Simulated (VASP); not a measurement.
# Cr3B4: convergence with the k-mesh and smearing, part 3 of 5

A convergence test on Cr3B4: the k-mesh and smearing. The series runs use PBEsol. The start is a cell from a database of measured crystal structures.

VASP 6.6.1; PBEsol, spin-polarised from a ferromagnetic start; plane waves and PAW (Cr_pv, B).

So far. Step 9 (K-mesh: 14 14 14): Against the run before the energy moves by +0.31 meV an atom and the pressure by +0.01 GPa, after 20 cycles in 1.9 min.

### Step 11. Smearing: ISMEAR = 0, SIGMA = 0.01

This step: PBEsol, spin-polarised from a ferromagnetic start; plane waves and PAW (Cr_pv, B) (VASP 6.6.1).

Smearing steadies the sum over the Fermi surface at the price of an entropy term.

Contents of INCAR:

```
SYSTEM = Cr3B4
PREC = Accurate
ENCUT = 420
EDIFF = 1E-06
NELM = 100
ISMEAR = 0
SIGMA = 0.01
LREAL = .FALSE.
ALGO = Normal
GGA = PS
NBANDS = 40
ISPIN = 2
MAGMOM = 3 3 3 0 0 0 0
LASPH = .TRUE.
LMAXMIX = 4
LORBIT = 11
LWAVE = .FALSE.
LCHARG = .FALSE.
KPAR = 8
ISIF = 2
```

Contents of POSCAR:

```
Cr3B4
1.0
   -2.9520000000      0.0000000000      0.0000000000
    0.0000000000      2.9860000000      0.0000000000
    1.4760000000     -1.4930000000     -6.5100000000
Cr B
3 4
Direct
    0.8139000000      0.8139000000      0.6278000000
    0.1861000000      0.1861000000      0.3722000000
    0.5000000000      0.0000000000      0.0000000000
    0.6393000000      0.6393000000      0.2786000000
    0.3607000000      0.3607000000      0.7214000000
    0.0649000000      0.5649000000      0.1298000000
    0.9351000000      0.4351000000      0.8702000000
```

Contents of KPOINTS:

```
Automatic mesh
0
Gamma
9 9 9
0 0 0
```

PAW data sets: Cr_pv and B (PBE family, release 64).

Command:

```sh
$ mpirun -np 8 vasp_std
```

Output:

```text
[... set-up lines as in an earlier step ...]
 entering main loop
       N       E                     dE             d eps       ncg     rms          rms(c)
DAV:   1     0.473936735504E+03    0.47394E+03   -0.22053E+04 20272   0.118E+03
DAV:   2    -0.461156042321E+02   -0.52005E+03   -0.49122E+03 20304   0.395E+02
DAV:   3    -0.741825369772E+02   -0.28067E+02   -0.27272E+02 23136   0.102E+02
DAV:   4    -0.746881777396E+02   -0.50564E+00   -0.50354E+00 23456   0.129E+01
DAV:   5    -0.747046074669E+02   -0.16430E-01   -0.16425E-01 27536   0.204E+00    0.436E+01
DAV:   6    -0.681041576003E+02    0.66004E+01   -0.84433E+01 23376   0.825E+01    0.304E+01
DAV:   7    -0.773472515537E+02   -0.92431E+01   -0.78337E+01 23856   0.857E+01    0.342E+01
DAV:   8    -0.629475138241E+02    0.14400E+02   -0.18472E+01 24152   0.390E+01    0.955E+00
DAV:   9    -0.622793438544E+02    0.66817E+00   -0.17257E+00 23696   0.104E+01    0.335E+00
DAV:  10    -0.622939617626E+02   -0.14618E-01   -0.21945E-01 23568   0.258E+00    0.203E+00
DAV:  11    -0.622937835221E+02    0.17824E-03   -0.50473E-02 23296   0.186E+00    0.765E-01
DAV:  12    -0.622953522501E+02   -0.15687E-02   -0.77109E-03 23992   0.595E-01    0.144E-01
DAV:  13    -0.622954678843E+02   -0.11563E-03   -0.78207E-04 22896   0.188E-01    0.986E-02
DAV:  14    -0.622954891571E+02   -0.21273E-04   -0.98542E-05 24152   0.578E-02    0.495E-02
DAV:  15    -0.622954998998E+02   -0.10743E-04   -0.15696E-05 25048   0.279E-02    0.198E-02
DAV:  16    -0.622955024732E+02   -0.25735E-05   -0.69581E-06 23072   0.188E-02    0.741E-03
DAV:  17    -0.622955029515E+02   -0.47830E-06   -0.13649E-06 15112   0.790E-03
   1 F= -.62295503E+02 E0= -.62295414E+02  d E =-.178498E-03  mag=     0.3602
```

It took 33 s on 8 MPI ranks of Intel Xeon 6975P-C (Granite Rapids), shared host; peak memory 3 GiB.

Parts of OUTCAR (step 11):

```text
   NELECT =      48.0000    total number of electrons

 E-fermi :  10.5551

 spin component 1
 k-point     1 :       0.0000    0.0000    0.0000
  band No.  band energies     occupation
    ...
     21       8.2663      1.00000
     22       9.8405      1.00000
     23       9.8771      1.00000
     24      10.2101      1.00000
     25      10.2208      1.00000
     26      10.8147      0.00000
     27      10.9350      0.00000
     28      11.7290      0.00000
     29      11.9048      0.00000
     30      12.1730      0.00000
    ...

 k-point     2 :       0.1111    0.0000    0.0000
  band No.  band energies     occupation
    ...
     21       8.8260      1.00000
     22       9.4803      1.00000
     23       9.5864      1.00000
     24      10.1632      1.00000
     25      10.3834      1.00000
     26      10.7054      0.00000
     27      10.8368      0.00000
     28      11.5003      0.00000
     29      11.7356      0.00000
     30      12.1188      0.00000
    ...

  Total       -4.9704538     -7.2976144     -4.0078187      0.0000000      0.0000000      0.0000000
  in kB     -138.7776339   -203.7531587   -111.9003646      0.0000000      0.0000000      0.0000000
  external PRESSURE =    -151.4770524 kB  Pullay stress =       0.0000000 kB

 POSITION                                       TOTAL-FORCE (eV/Angst)
 -----------------------------------------------------------------------------------
     -1.47600      1.49300     -4.08698         0.000000      0.000000     -0.262117
     -0.00000      0.00000     -2.42302        -0.000000      0.000000      0.262117
     -1.47600      0.00000      0.00000         0.000000      0.000000      0.000000
     -1.47600      1.49300     -1.81369        -0.000000     -0.000000     -0.184374
      0.00000      0.00000     -4.69631         0.000000      0.000000      0.184374
      0.00000      1.49300     -0.84500         0.000000      0.000000     -0.726131
     -1.47600      0.00000     -5.66500        -0.000000     -0.000000      0.726131
 -----------------------------------------------------------------------------------
    total drift:                                0.000000      0.000000     -0.000000

  FREE ENERGIE OF THE ION-ELECTRON SYSTEM (eV)
  ---------------------------------------------------
  free  energy   TOTEN  =       -62.2955029515 eV

  energy  without entropy=      -62.2953244531  energy(sigma->0) =      -62.29541370

 magnetization (x)
# of ion       s       p       d       tot
------------------------------------------
    1        0.000   0.000   0.129   0.130
    2        0.000   0.000   0.129   0.130
    3        0.000   0.000   0.106   0.106
    4       -0.001  -0.004   0.000  -0.005
    5       -0.001  -0.004   0.000  -0.005
    6       -0.001  -0.002   0.000  -0.003
    7       -0.001  -0.002   0.000  -0.003
--------------------------------------------------
tot         -0.003  -0.010   0.364   0.351

[... 7 parts as in an earlier step ...]

[... 15 further parts left out ...]
```

This step gave:

```
electronic steps                                  : 17
irreducible k points                              : 125
free energy (TOTEN)                               : -62.2955 eV
energy at zero smearing                           : -62.2954 eV
Fermi energy                                      : 10.56 eV
pressure                                          : -15.15 GPa
moment of the cell, from the last line of the log : 0.3602 μB
```

Spin moment in the PAW sphere by atom:

```tsv
atom	spin moment in the PAW sphere (μB)
Cr1	0.130
Cr2	0.130
Cr3	0.106
B4	-0.005
B5	-0.005
B6	-0.003
B7	-0.003
```

The series starts at -8.8993 eV an atom and -15.15 GPa, after 17 cycles in 33 s. The entropy term T·S comes to 0.03 meV an atom in size.

### Step 12. Smearing: ISMEAR = 0, SIGMA = 0.05

Edit INCAR of step 11 so:

```diff
@@ -6,3 +6,3 @@
 ISMEAR = 0
-SIGMA = 0.01
+SIGMA = 0.05
 LREAL = .FALSE.
```

POSCAR is that of step 11.

KPOINTS is that of step 11.

Command:

```sh
$ mpirun -np 8 vasp_std
```

Output:

```text
[... set-up lines as in an earlier step ...]
 entering main loop
       N       E                     dE             d eps       ncg     rms          rms(c)
DAV:   1     0.473934848320E+03    0.47393E+03   -0.22053E+04 20272   0.118E+03
DAV:   2    -0.461186323997E+02   -0.52005E+03   -0.49121E+03 20304   0.395E+02
DAV:   3    -0.741845134081E+02   -0.28066E+02   -0.27271E+02 23136   0.102E+02
DAV:   4    -0.746903116383E+02   -0.50580E+00   -0.50373E+00 23456   0.129E+01
[...]
DAV:  19    -0.622985583324E+02   -0.42262E-05   -0.75050E-06 23192   0.179E-02    0.644E-03
DAV:  20    -0.622985600276E+02   -0.16952E-05   -0.27723E-06 17536   0.101E-02    0.447E-03
DAV:  21    -0.622985607675E+02   -0.73993E-06   -0.12880E-06 14048   0.770E-03
   1 F= -.62298561E+02 E0= -.62295181E+02  d E =-.676041E-02  mag=     0.2050
```

Wall time 40 s (8 MPI ranks); peak memory 3.1 GiB; 4.2 min of CPU time.

From OUTCAR (step 12):

```text
  Total       -4.9472519     -7.3220565     -4.0280403      0.0000000      0.0000000      0.0000000
  in kB     -138.1298245   -204.4355953   -112.4649616      0.0000000      0.0000000      0.0000000
  external PRESSURE =    -151.6767938 kB  Pullay stress =       0.0000000 kB

 POSITION                                       TOTAL-FORCE (eV/Angst)
 -----------------------------------------------------------------------------------
     -1.47600      1.49300     -4.08698         0.000000     -0.000000     -0.268667
     -0.00000      0.00000     -2.42302        -0.000000      0.000000      0.268667
     -1.47600      0.00000      0.00000         0.000000      0.000000      0.000000
     -1.47600      1.49300     -1.81369         0.000000      0.000000     -0.177349
      0.00000      0.00000     -4.69631        -0.000000     -0.000000      0.177349
      0.00000      1.49300     -0.84500         0.000000      0.000000     -0.733163
     -1.47600      0.00000     -5.66500        -0.000000      0.000000      0.733163
 -----------------------------------------------------------------------------------
    total drift:                                0.000000      0.000000     -0.000000

  FREE ENERGIE OF THE ION-ELECTRON SYSTEM (eV)
  ---------------------------------------------------
  free  energy   TOTEN  =       -62.2985607675 eV

  energy  without entropy=      -62.2918003559  energy(sigma->0) =      -62.29518056

 magnetization (x)
# of ion       s       p       d       tot
------------------------------------------
    1        0.000   0.000   0.074   0.074
    2        0.000   0.000   0.074   0.074
    3        0.000   0.000   0.064   0.064
    4       -0.001  -0.002   0.000  -0.003
    5       -0.001  -0.002   0.000  -0.003
    6       -0.000  -0.001   0.000  -0.002
    7       -0.000  -0.001   0.000  -0.002
--------------------------------------------------
tot         -0.002  -0.006   0.212   0.204

[... 2 parts as in an earlier step ...]

[... 1 further part left out ...]
[key lines of the parts left out:]
E-fermi :  10.5494
```

Against the run before the energy at zero width moves by +0.03 meV an atom and the pressure by -0.02 GPa, after 21 cycles in 40 s. The entropy term T·S comes to 0.97 meV an atom in size.

### Step 13. Smearing: ISMEAR = 0, SIGMA = 0.1

Edit INCAR of step 12 so:

```diff
@@ -6,3 +6,3 @@
 ISMEAR = 0
-SIGMA = 0.05
+SIGMA = 0.1
 LREAL = .FALSE.
```

POSCAR is that of step 12.

KPOINTS is that of step 12.

Command:

```sh
$ mpirun -np 8 vasp_std
```

Output:

```text
[... set-up lines as in an earlier step ...]
 entering main loop
       N       E                     dE             d eps       ncg     rms          rms(c)
DAV:   1     0.473929830276E+03    0.47393E+03   -0.22053E+04 20272   0.118E+03
DAV:   2    -0.461271814513E+02   -0.52006E+03   -0.49121E+03 20304   0.395E+02
DAV:   3    -0.741913729639E+02   -0.28064E+02   -0.27270E+02 23136   0.102E+02
DAV:   4    -0.746972114230E+02   -0.50584E+00   -0.50375E+00 23456   0.129E+01
[...]
DAV:  20    -0.623089412185E+02   -0.41091E-05   -0.59104E-06 21824   0.151E-02    0.562E-03
DAV:  21    -0.623089422797E+02   -0.10611E-05   -0.26242E-06 17888   0.106E-02    0.289E-03
DAV:  22    -0.623089424715E+02   -0.19181E-06   -0.10526E-06 13096   0.709E-03
   1 F= -.62308942E+02 E0= -.62295546E+02  d E =-.267930E-01  mag=    -0.0001
```

Run time: 42 s. Hardware: 8 MPI ranks; peak memory 3.1 GiB; 4.5 min of CPU time.

OUTCAR, selected parts (step 13):

```text
  Total       -4.9406802     -7.3225323     -4.0305725      0.0000000      0.0000000      0.0000000
  in kB     -137.9463385   -204.4488788   -112.5356629      0.0000000      0.0000000      0.0000000
  external PRESSURE =    -151.6436267 kB  Pullay stress =       0.0000000 kB

 POSITION                                       TOTAL-FORCE (eV/Angst)
 -----------------------------------------------------------------------------------
     -1.47600      1.49300     -4.08698         0.000000      0.000000     -0.268129
     -0.00000      0.00000     -2.42302        -0.000000     -0.000000      0.268129
     -1.47600      0.00000      0.00000         0.000000      0.000000      0.000000
     -1.47600      1.49300     -1.81369         0.000000      0.000000     -0.178005
      0.00000      0.00000     -4.69631        -0.000000     -0.000000      0.178005
      0.00000      1.49300     -0.84500         0.000000      0.000000     -0.732629
     -1.47600      0.00000     -5.66500        -0.000000     -0.000000      0.732629
 -----------------------------------------------------------------------------------
    total drift:                                0.000000     -0.000000     -0.000000

  FREE ENERGIE OF THE ION-ELECTRON SYSTEM (eV)
  ---------------------------------------------------
  free  energy   TOTEN  =       -62.3089424715 eV

  energy  without entropy=      -62.2821494431  energy(sigma->0) =      -62.29554596

 magnetization (x)
# of ion       s       p       d       tot
------------------------------------------
    1       -0.000  -0.000  -0.001  -0.001
    2       -0.000  -0.000  -0.001  -0.001
    3        0.000   0.000  -0.000  -0.000
    4        0.000   0.000   0.000   0.000
    5        0.000   0.000   0.000   0.000
    6        0.000  -0.000   0.000   0.000
    7        0.000  -0.000   0.000   0.000
--------------------------------------------------
tot          0.000   0.000  -0.001  -0.001

[... 2 parts as in an earlier step ...]

[... 1 further part left out ...]
[key lines of the parts left out:]
E-fermi :  10.5507
```

Against the run before the energy at zero width moves by -0.05 meV an atom while the pressure stays within 0.01 GPa, after 22 cycles in 42 s. The entropy term T·S comes to 3.83 meV an atom in size.

### Step 14. Smearing: ISMEAR = 0, SIGMA = 0.2

Edit INCAR of step 13 so:

```diff
@@ -6,3 +6,3 @@
 ISMEAR = 0
-SIGMA = 0.1
+SIGMA = 0.2
 LREAL = .FALSE.
```

POSCAR is that of step 13.

KPOINTS is that of step 13.

Command:

```sh
$ mpirun -np 8 vasp_std
```

Output:

```text
[... set-up lines as in an earlier step ...]
 entering main loop
       N       E                     dE             d eps       ncg     rms          rms(c)
DAV:   1     0.473909487150E+03    0.47391E+03   -0.22053E+04 20272   0.118E+03
DAV:   2    -0.461590329582E+02   -0.52007E+03   -0.49120E+03 20304   0.395E+02
DAV:   3    -0.742199740492E+02   -0.28061E+02   -0.27265E+02 23136   0.102E+02
DAV:   4    -0.747258169167E+02   -0.50584E+00   -0.50373E+00 23456   0.129E+01
[...]
DAV:  19    -0.623477309939E+02   -0.28002E-05   -0.39887E-06 20232   0.133E-02    0.638E-03
DAV:  20    -0.623477323014E+02   -0.13075E-05   -0.22391E-06 16808   0.113E-02    0.350E-03
DAV:  21    -0.623477326230E+02   -0.32164E-06   -0.69562E-07 11728   0.554E-03
   1 F= -.62347733E+02 E0= -.62296533E+02  d E =-.102400E+00  mag=    -0.0000
```

Elapsed: 40 s, on 8 MPI ranks; peak memory 3.1 GiB; 4.2 min of CPU time.

Parts of OUTCAR (step 14):

```text
  Total       -4.8709627     -7.2038709     -4.0276025      0.0000000      0.0000000      0.0000000
  in kB     -135.9997924   -201.1357923   -112.4527382      0.0000000      0.0000000      0.0000000
  external PRESSURE =    -149.8627743 kB  Pullay stress =       0.0000000 kB

 POSITION                                       TOTAL-FORCE (eV/Angst)
 -----------------------------------------------------------------------------------
     -1.47600      1.49300     -4.08698        -0.000000     -0.000000     -0.270024
     -0.00000      0.00000     -2.42302         0.000000      0.000000      0.270024
     -1.47600      0.00000      0.00000         0.000000      0.000000      0.000000
     -1.47600      1.49300     -1.81369         0.000000      0.000000     -0.179363
      0.00000      0.00000     -4.69631         0.000000      0.000000      0.179363
      0.00000      1.49300     -0.84500        -0.000000      0.000000     -0.728471
     -1.47600      0.00000     -5.66500         0.000000     -0.000000      0.728471
 -----------------------------------------------------------------------------------
    total drift:                                0.000000     -0.000000     -0.000000

  FREE ENERGIE OF THE ION-ELECTRON SYSTEM (eV)
  ---------------------------------------------------
  free  energy   TOTEN  =       -62.3477326230 eV

  energy  without entropy=      -62.2453329720  energy(sigma->0) =      -62.29653280

 magnetization (x)
# of ion       s       p       d       tot
------------------------------------------
    1       -0.000  -0.000  -0.000  -0.000
    2       -0.000  -0.000  -0.000  -0.000
    3        0.000   0.000   0.001   0.001
    4       -0.000  -0.000   0.000  -0.000
    5       -0.000  -0.000   0.000  -0.000
    6       -0.000  -0.000   0.000  -0.000
    7       -0.000  -0.000   0.000  -0.000
--------------------------------------------------
tot         -0.000  -0.000   0.001   0.001

[... 2 parts as in an earlier step ...]

[... 1 further part left out ...]
[key lines of the parts left out:]
E-fermi :  10.5470
```

Against the run before the energy at zero width moves by -0.14 meV an atom and the pressure by +0.18 GPa, after 21 cycles in 40 s. The entropy term T·S comes to 14.63 meV an atom in size.

### Step 15. Smearing: ISMEAR = 0, SIGMA = 0.5

Edit INCAR of step 14 so:

```diff
@@ -6,3 +6,3 @@
 ISMEAR = 0
-SIGMA = 0.2
+SIGMA = 0.5
 LREAL = .FALSE.
```

POSCAR is that of step 14.

KPOINTS is that of step 14.

Command:

```sh
$ mpirun -np 8 vasp_std
```

Output:

```text
[... set-up lines as in an earlier step ...]
 entering main loop
       N       E                     dE             d eps       ncg     rms          rms(c)
DAV:   1     0.473755578697E+03    0.47376E+03   -0.22053E+04 20272   0.118E+03
DAV:   2    -0.463689510113E+02   -0.52012E+03   -0.49113E+03 20304   0.395E+02
DAV:   3    -0.744189614074E+02   -0.28050E+02   -0.27253E+02 23136   0.102E+02
DAV:   4    -0.749243617757E+02   -0.50540E+00   -0.50323E+00 23456   0.129E+01
[...]
DAV:  20    -0.626181880180E+02   -0.65784E-05   -0.31194E-05 26800   0.354E-02    0.731E-03
DAV:  21    -0.626181903195E+02   -0.23014E-05   -0.19436E-05 25384   0.254E-02    0.365E-03
DAV:  22    -0.626181907801E+02   -0.46064E-06   -0.42152E-06 17280   0.110E-02
   1 F= -.62618191E+02 E0= -.62295467E+02  d E =-.645447E+00  mag=     0.0000
```

Elapsed: 44 s, on 8 MPI ranks; peak memory 3.1 GiB; 4.5 min of CPU time.

From OUTCAR (step 15):

```text
  Total       -4.5208966     -6.3301253     -4.0091084      0.0000000      0.0000000      0.0000000
  in kB     -126.2257644   -176.7403631   -111.9363749      0.0000000      0.0000000      0.0000000
  external PRESSURE =    -138.3008341 kB  Pullay stress =       0.0000000 kB

 POSITION                                       TOTAL-FORCE (eV/Angst)
 -----------------------------------------------------------------------------------
     -1.47600      1.49300     -4.08698         0.000000     -0.000000     -0.291663
     -0.00000      0.00000     -2.42302        -0.000000      0.000000      0.291663
     -1.47600      0.00000      0.00000         0.000000      0.000000      0.000000
     -1.47600      1.49300     -1.81369        -0.000000     -0.000000     -0.174790
      0.00000      0.00000     -4.69631         0.000000      0.000000      0.174790
      0.00000      1.49300     -0.84500        -0.000000      0.000000     -0.705869
     -1.47600      0.00000     -5.66500         0.000000      0.000000      0.705869
 -----------------------------------------------------------------------------------
    total drift:                                0.000000      0.000000     -0.000000

  FREE ENERGIE OF THE ION-ELECTRON SYSTEM (eV)
  ---------------------------------------------------
  free  energy   TOTEN  =       -62.6181907801 eV

  energy  without entropy=      -61.9727438397  energy(sigma->0) =      -62.29546731

 magnetization (x)
# of ion       s       p       d       tot
------------------------------------------
    1       -0.000  -0.000  -0.000  -0.000
    2       -0.000  -0.000  -0.000  -0.000
    3       -0.000  -0.000   0.000   0.000
    4        0.000   0.000   0.000   0.000
    5        0.000   0.000   0.000   0.000
    6        0.000   0.000   0.000   0.000
    7        0.000   0.000   0.000   0.000
--------------------------------------------------
tot          0.000   0.000  -0.000  -0.000

[... 2 parts as in an earlier step ...]

[... 1 further part left out ...]
[key lines of the parts left out:]
E-fermi :  10.5132
```

Against the run before the energy at zero width moves by +0.15 meV an atom and the pressure by +1.16 GPa, after 22 cycles in 44 s. The entropy term T·S comes to 92.21 meV an atom in size.

(Part 3 of 5 ends here.)

[Lines on the potential files, build, host, timing and source positions are cut from VASP's logs without a mark.]

[Logs are printed without paths, hosts, clocks, repeated set-up lines and the standing remarks that a program may print on its own settings, such as how far it seeks lower states.]

[Hosts, paths, dates, database ids (printed as entryN), source tags and the programs' standing remarks are cut or masked in the printed files.]

[A measured line is paired with the nearest computed mode of its activity, which favours agreement.]

[In band tables of VASP the shares of atoms and orbitals are scaled to a sum of 1 inside the atoms' spheres.]
